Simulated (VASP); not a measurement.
Set up this calculation in VASP 6.6.1, as the native input.

```
Task                   : single point
Functional             : PBE
Potentials or basis    : VASP PAW PBE potentials, release 64 (Rh_pv)
Cutoff                 : 520 eV
k mesh                 : 20 × 20 × 14
Occupations            : gaussian, width 0.1 eV
Spin                   : no spin polarisation
Dipole correction      : no
Further INCAR settings : ALGO = Fast; EDIFF = 1e-07; NBANDS = 22
```

The structure of Rh lies in POSCAR:

```
Rh
1.0
    1.9724180168      1.9724180168      0.0000000000
   -1.9724180168      1.9724180168      0.0000000000
    0.0000000000      0.0000000000      3.9448360335
Rh
2
Direct
    0.0000000000      0.0000000000      0.0000000000
    0.5000000000      0.5000000000      0.5000000000
```

The cell isn't the ideal one: equal strain along all axes, cell held, atoms relaxed: +3.0 %.

The input as run:

INCAR

```
PREC = Accurate ; ENCUT = 520
EDIFF = 1E-7 ; ISMEAR = 0
SIGMA = 0.1 ; LREAL = False
LASPH = True ; NELM = 100
ALGO = Fast ; ISIF = 2
LWAVE = False ; LCHARG = False
GGA = PE ; NBANDS = 22
```

KPOINTS

```
regular mesh
0
Gamma
  20 20 14
```

Potentials or basis: VASP PAW PBE potentials, release 64 (Rh_pv).

Launch:

```bash
$ cat potpaw_PBE.64/Rh_pv/POTCAR > POTCAR
$ mpirun -np 1 vasp_std > vasp.out
```

Results of the run:

The pressure is -18.0 GPa. The band gap on the k mesh is none (metal or under the smearing width).

Caveat: so large a pressure means that the cell lies far from this level's equilibrium, or that cutoff or potentials fall short; the run breaks the cell's symmetry a little.

Wall time 6 min on 1 thread of Intel Xeon 8259CL, on a shared host, peak memory 0.37 GiB.
